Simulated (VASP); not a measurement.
# MgZn2Sb2 (P-3m1) in VASP: single point with PBEsol

Aim: the single point of MgZn2Sb2 with PBEsol.

All numbers are computed with VASP 6.6.1; they aren't measurements. Logs are shortened: lines on timing, memory, paths and dates and some standing lists are left out, and cuts for length are marked.

## 1. The cell of the first run

It takes space group P-3m1 (No. 164, trigonal). Conventional cell: a = 4.337 Å, b = 4.337 Å, c = 7.221 Å, α = 90.00°, β = 90.00°, γ = 120.00°. Mg (site symmetry -3m) has 6 Sb at 3.04 Å and 6 Zn at 3.72 Å within 4.0 Å. Zn (site symmetry 3m) has 4 Sb at 2.71 to 2.75 Å and 3 Zn at 3.04 Å within 3.6 Å. Within 3.6 Å of Sb (site symmetry 3m) lie 4 Zn at 2.71 to 2.75 Å and 3 Mg at 3.04 Å.

## 2. Single point, PBEsol

File INCAR:

```
ALGO = Normal ; EDIFF = 1E-7
ENCUT = 520 ; GGA = PS
ISIF = 2 ; ISMEAR = -1
LASPH = T ; LCHARG = T
LELF = T ; LREAL = F
LVHAR = T ; LWAVE = F
NBANDS = 26 ; NELM = 100
PREC = Accurate ; SIGMA = 0.1
```

File KPOINTS:

```
k-points
0
Gamma
  6 6 4
```

File POSCAR:

```
MgZn2Sb2
1.0
    4.3368030800      0.0000000000      0.0000000000
   -2.1684015400      3.7557816400      0.0000000000
    0.0000000000      0.0000000000      7.2209965700
Mg Zn Sb
1 2 2
Direct
    0.0000000000      0.0000000000      0.0000000000
    0.3333333333      0.6666666667      0.6194560100
    0.6666666667      0.3333333333      0.3805439900
    0.3333333333      0.6666666667      0.2381086100
    0.6666666667      0.3333333333      0.7618913900
```

Potentials or basis: VASP PAW PBE potentials, release 64 (Mg, Zn, Sb).

Started as:

```
$ cat potpaw_PBE.64/Mg/POTCAR potpaw_PBE.64/Zn/POTCAR potpaw_PBE.64/Sb/POTCAR > POTCAR
$ mpirun -np 1 vasp_std > vasp.out
```

OUTCAR:

```text
EDIFF = 1E-7
   ENCUT = 520
   GGA = PS
   ISIF = 2
   ISMEAR = -1
   LASPH = T
   LREAL = F
   NELM = 100
   PREC = Accurate

 ion  position               nearest neighbor table
   1  0.000  0.000  0.000-   4 3.04   5 3.04   5 3.04   4 3.04   5 3.04   4 3.04
   2  0.333  0.667  0.619-   5 2.71   5 2.71   5 2.71   4 2.75   3 3.04   3 3.04   3 3.04
   3  0.667  0.333  0.381-   4 2.71   4 2.71   4 2.71   5 2.75   2 3.04   2 3.04   2 3.04
   4  0.333  0.667  0.238-   3 2.71   3 2.71   3 2.71   2 2.75   1 3.04   1 3.04   1 3.04
   5  0.667  0.333  0.762-   2 2.71   2 2.71   2 2.71   3 2.75   1 3.04   1 3.04   1 3.04

  LATTYP: Found a hexagonal cell.
 ALAT       =     4.3368030800
 C/A-ratio  =     1.6650505999

  Lattice vectors:

 A1 = (   4.3368030800,   0.0000000000,   0.0000000000)
 A2 = (  -2.1684015400,   3.7557816400,   0.0000000000)
 A3 = (   0.0000000000,   0.0000000000,   7.2209965700)

Analysis of symmetry for initial positions (statically):
=====================================================================
 Subroutine PRICEL returns:
 Original cell was already a primitive cell.

 Routine SETGRP: Setting up the symmetry group for a
 hexagonal supercell.

 Subroutine GETGRP returns: Found 12 space group operations
 (whereof 12 operations were pure point group operations)
 out of a pool of 24 trial point group operations.

The static configuration has the point symmetry D_3d.

Analysis of symmetry for dynamics (positions and initial velocities):
=====================================================================
 Subroutine PRICEL returns:
 Original cell was already a primitive cell.

 Routine SETGRP: Setting up the symmetry group for a
 hexagonal supercell.

 Subroutine GETGRP returns: Found 12 space group operations
 (whereof 12 operations were pure point group operations)
 out of a pool of 24 trial point group operations.

The dynamic configuration has the point symmetry D_3d.

 Subroutine INISYM returns: Found 12 space group operations
 (whereof 12 operations are pure point group operations),
 and found     1 'primitive' translations

----------------------------------------------------------------------------------------

                                     Primitive cell

  volume of cell :     117.6162

  direct lattice vectors                    reciprocal lattice vectors
     4.336803080  0.000000000  0.000000000     0.230584599  0.133128080  0.000000000
    -2.168401540  3.755781640  0.000000000     0.000000000  0.266256161  0.000000000
     0.000000000  0.000000000  7.220996570     0.000000000  0.000000000  0.138485040

  length of vectors
     4.336803080  4.336803081  7.220996570     0.266256161  0.266256161  0.138485040

  position of ions in fractional coordinates (direct lattice)
     0.000000000  0.000000000  0.000000000
     0.333333333  0.666666667  0.619456010
     0.666666667  0.333333333  0.380543990
     0.333333333  0.666666667  0.238108610
     0.666666667  0.333333333  0.761891390

  ion indices of the primitive-cell ions
   primitive index   ion index
                 1           1
                 2           2
                 3           3
                 4           4
                 5           5

----------------------------------------------------------------------------------------

 KPOINTS: k-points

Automatic generation of k-mesh.
 Grid dimensions read from file:
 generate k-points for:    6    6    4

 Generating k-lattice:

  Cartesian coordinates                     Fractional coordinates (reciprocal lattice)
     0.038430767  0.022188013  0.000000000     0.166666667  0.000000000  0.000000000
     0.000000000  0.044376027  0.000000000     0.000000000  0.166666667  0.000000000
     0.000000000  0.000000000  0.034621260     0.000000000  0.000000000  0.250000000

  Length of vectors
     0.044376027  0.044376027  0.034621260

  Shift w.r.t. Gamma in fractional coordinates (k-lattice)
     0.000000000  0.000000000  0.000000000

 Subroutine IBZKPT returns following result:
 ===========================================

 Found     24 irreducible k-points:

 Following reciprocal coordinates:
            Coordinates               Weight
  0.000000  0.000000  0.000000      1.000000
  0.166667  0.000000  0.000000      6.000000
  0.333333  0.000000  0.000000      6.000000
  0.500000  0.000000  0.000000      3.000000
  0.166667  0.166667  0.000000      6.000000
  0.333333  0.166667  0.000000     12.000000
[... 16 lines left out ...]
  0.333333  0.166667  0.500000     12.000000
  0.333333  0.333333  0.500000      2.000000
   k-points           NKPTS =     24   k-points in BZ     NKDIM =     24   number of bands    NBANDS=     26
   number of dos      NEDOS =    301   number of ions     NIONS =      5
   total plane-waves  NPLWV =  55296
   dimension x,y,z NGX =    32 NGY =   32 NGZ =   54
   dimension x,y,z NGXF=    64 NGYF=   64 NGZF=  108
   ions per type =               1   2   2
   NGX,Y,Z   is equivalent  to a cutoff of  12.27, 12.27, 12.43 a.u.
   NGXF,Y,Z  is equivalent  to a cutoff of  24.53, 24.53, 24.86 a.u.
 SYSTEM =  unknown system
   PREC   = accura    normal or accurate (medium, high low for compatibility)
   ISTART =      0    job   : 0-new  1-cont  2-samecut
   ICHARG =      2    charge: 1-file 2-atom 10-const
   ISPIN  =      1    spin polarized calculation?
   LNONCOLLINEAR =      F non collinear calculations
   LSORBIT =      F    spin-orbit coupling
   LASPH  =      T    aspherical Exc in radial PAW
   ENCUT  =  520.0 eV  38.22 Ry    6.18 a.u.   8.06  8.06 13.43*2*pi/ulx,y,z
   NELM   =    100;   NELMIN=  2; NELMDL= -5     # of ELM steps
   EDIFF  = 0.1E-06   stopping-criterion for ELM
   LREAL  =      F    real-space projection
   EDIFFG = 0.1E-05   stopping-criterion for IOM
   NSW    =      0    number of steps for IOM
   IBRION =     -1    ionic relax: 0-MD 1-quasi-New 2-CG
   NFREE  =      0    steps in history (QN), initial steepest desc. (CG)
   ISIF   =      2    stress and relaxation
   ISYM   =      2    0-nonsym 1-usesym 2-fastsym
   POTIM  = 0.5000    time-step for ionic-motion
   TEBEG  =    0.0;   TEEND  =   0.0 temperature during run
   PSTRESS=    0.0 pullay stress
   NELECT =      36.0000    total number of electrons
   NUPDOWN=      -1.0000    fix difference up-down
   EMIN   =  10.00;   EMAX   =-10.00  energy-range for DOS
   EFERMI =   0.00;   METHOD = LEGACY
   ISMEAR =    -1;   SIGMA  =   0.10  broadening in eV -4-tet -1-fermi 0-gaus
   EFERMI_NEDOS =   21; number of points for ismear=-14 and -15
   IALGO  =     38    algorithm
   IMIX   =      4    mixing-type and parameters
     AMIX     =   0.40;   BMIX     =  1.00
     AMIX_MAG =   1.60;   BMIX_MAG =  1.00
  volume/ion in A,a.u.               =      23.52       158.74
  Fermi-wavevector in a.u.,A,eV,Ry     =   1.103282  2.084901 16.561441  1.217232
  Thomas-Fermi vector in A             =   2.239738
   LORBIT       =      0    0 simple, 1 ext, 2 COOP (PROOUT), +10 PAW based schemes
   GGA     = PS    functional components
   LHFCALC =     F    Hartree Fock is set to
   AEXX    =    0.0000 exact exchange contribution
   IVDW    =     0    specifies the selected vdW correction
   LEPSILON=     F    determine dielectric tensor
   LRPA    =     F    only Hartree local field effects (RPA)
 non-spin polarized calculation
  energy-cutoff  :      520.00
  volume of cell :      117.62
 maximum number of plane-waves:      3186
   NGX = 17   NGY = 17   NGZ = 27

 number of electron      36.0000006 magnetization

 Free energy of the ion-electron system (eV)
  ---------------------------------------------------
  ext. energy  EPLUGINS =         0.00000000
  ---------------------------------------------------
  free energy    TOTEN  =       -14.54998364 eV

  energy without entropy =      -14.50986767  energy(sigma->0) =      -14.52992565

 E-fermi :   4.6299     XC(G=0):  -9.7562

 val. band max:        4.6039109397   @ k =   0.0000   0.0000   0.5000
 cond. band min:       4.7078404353   @ k =   0.3333   0.3333   0.0000
 fundamental gap:      0.1039294956
 Fermi energy:         4.6298651347

 k-point     1 :       0.0000    0.0000    0.0000
  band No.  band energies     occupation
      1      -6.5861      2.00000
      2      -5.2698      2.00000
      3      -2.9771      2.00000
      4      -2.9771      2.00000
      5      -2.9498      2.00000
      6      -2.9498      2.00000
[... 18 lines left out ...]
     25       8.5292      0.00000
     26       9.4541      0.00000

 k-point     2 :       0.1667    0.0000    0.0000
  band No.  band energies     occupation
      1      -6.3604      2.00000
      2      -5.1358      2.00000
      3      -2.9842      2.00000
      4      -2.9596      2.00000
      5      -2.9391      2.00000
      6      -2.9271      2.00000
[... 18 lines left out ...]
     25       9.0581      0.00000
     26       9.7765      0.00000

 k-point     3 :       0.3333    0.0000    0.0000
  band No.  band energies     occupation
      1      -5.7728      2.00000
      2      -4.8852      2.00000
      3      -2.9634      2.00000
      4      -2.9194      2.00000
      5      -2.8837      2.00000
      6      -2.8767      2.00000
[... 18 lines left out ...]
     25      11.0353      0.00000
     26      11.0589      0.00000

 k-point     4 :       0.5000    0.0000    0.0000
  band No.  band energies     occupation
      1      -5.3044      2.00000
      2      -4.8484      2.00000
      3      -2.9057      2.00000
      4      -2.9018      2.00000
      5      -2.8750      2.00000
      6      -2.8386      2.00000
[... 18 lines left out ...]
     25      10.1711      0.00000
     26      10.9971      0.00000
[... 496 lines left out ...]
      1      -5.6034      2.00000
      2      -5.3848      2.00000
      3      -2.9970      2.00000
      4      -2.9651      2.00000
      5      -2.9016      2.00000
      6      -2.8974      2.00000
[... 18 lines left out ...]
     25       9.3869      0.00000
     26       9.8479      0.00000

 k-point    23 :       0.3333    0.1667    0.5000
  band No.  band energies     occupation
      1      -5.1353      2.00000
      2      -5.0015      2.00000
      3      -2.9430      2.00000
      4      -2.9151      2.00000
      5      -2.8728      2.00000
      6      -2.8458      2.00000
[... 18 lines left out ...]
     25      10.7722      0.00000
     26      11.0338      0.00000

 k-point    24 :       0.3333    0.3333    0.5000
  band No.  band energies     occupation
      1      -4.9172      2.00000
      2      -4.9172      2.00000
      3      -2.9174      2.00000
      4      -2.8650      2.00000
      5      -2.8650      2.00000
      6      -2.8504      2.00000
[... 18 lines left out ...]
     25      10.8264      0.00000
     26      10.9138      0.00000

------------------------ aborting loop because EDIFF is reached ----------------------------------------

  FORCE on cell =-STRESS in cart. coord.  units (eV):
  Direction    XX          YY          ZZ          XY          YZ          ZX
  --------------------------------------------------------------------------------------
  -------------------------------------------------------------------------------------
  Total       -0.7662134     -0.7662134     -0.4649479     -0.0000000      0.0000000     -0.0000000
  in kB      -10.4374192    -10.4374193     -6.3335573     -0.0000000      0.0000000     -0.0000000
  external PRESSURE =      -9.0694653 kB  Pullay stress =       0.0000000 kB

 VOLUME and BASIS-vectors are now :
 -----------------------------------------------------------------------------
  energy-cutoff  :      520.00
  volume of cell :      117.62
      direct lattice vectors                 reciprocal lattice vectors
     4.336803080  0.000000000  0.000000000     0.230584599  0.133128080  0.000000000
    -2.168401540  3.755781640  0.000000000     0.000000000  0.266256161  0.000000000
     0.000000000  0.000000000  7.220996570     0.000000000  0.000000000  0.138485040

 POSITION                                       TOTAL-FORCE (eV/Angst)
 -----------------------------------------------------------------------------------
      0.00000      0.00000      0.00000        -0.000000      0.000000      0.000000
     -0.00000      2.50385      4.47309        -0.000000      0.000000     -0.024413
      2.16840      1.25193      2.74791         0.000000      0.000000      0.024413
     -0.00000      2.50385      1.71938        -0.000000     -0.000000     -0.097125
      2.16840      1.25193      5.50162         0.000000      0.000000      0.097125
 -----------------------------------------------------------------------------------
    total drift:                               -0.000000      0.000000      0.000000

  FREE ENERGIE OF THE ION-ELECTRON SYSTEM (eV)
  ---------------------------------------------------
  free  energy   TOTEN  =       -14.5499836375 eV

  energy  without entropy=      -14.5098676689  energy(sigma->0) =      -14.52992565
```

Run time: 25 s. Hardware: 1 thread of Intel Xeon 6975P-C (Granite Rapids), shared host; peak memory 0.26 GiB.

Results:

```yaml
Free_energy: -14.5500 eV
Pressure: -0.9 GPa
Largest_force: 0.097 eV/Å
Band_gap_on_the_k_mesh: zero (band 18 reaches 4.93 eV, above the bottom of band 19 at 4.37 eV)
```

Forces in eV/Å, atoms in the order of the input:
```
Mg   0.000  0.000  0.000
Zn   0.000  0.000 -0.024
Zn   0.000  0.000  0.024
Sb   0.000  0.000 -0.097
Sb   0.000  0.000  0.097
```

Caveat: the PAW data sets were made with another functional, which shifts forces and pressure a little; spin-orbit coupling is left out, which moves the levels of the heavy elements.
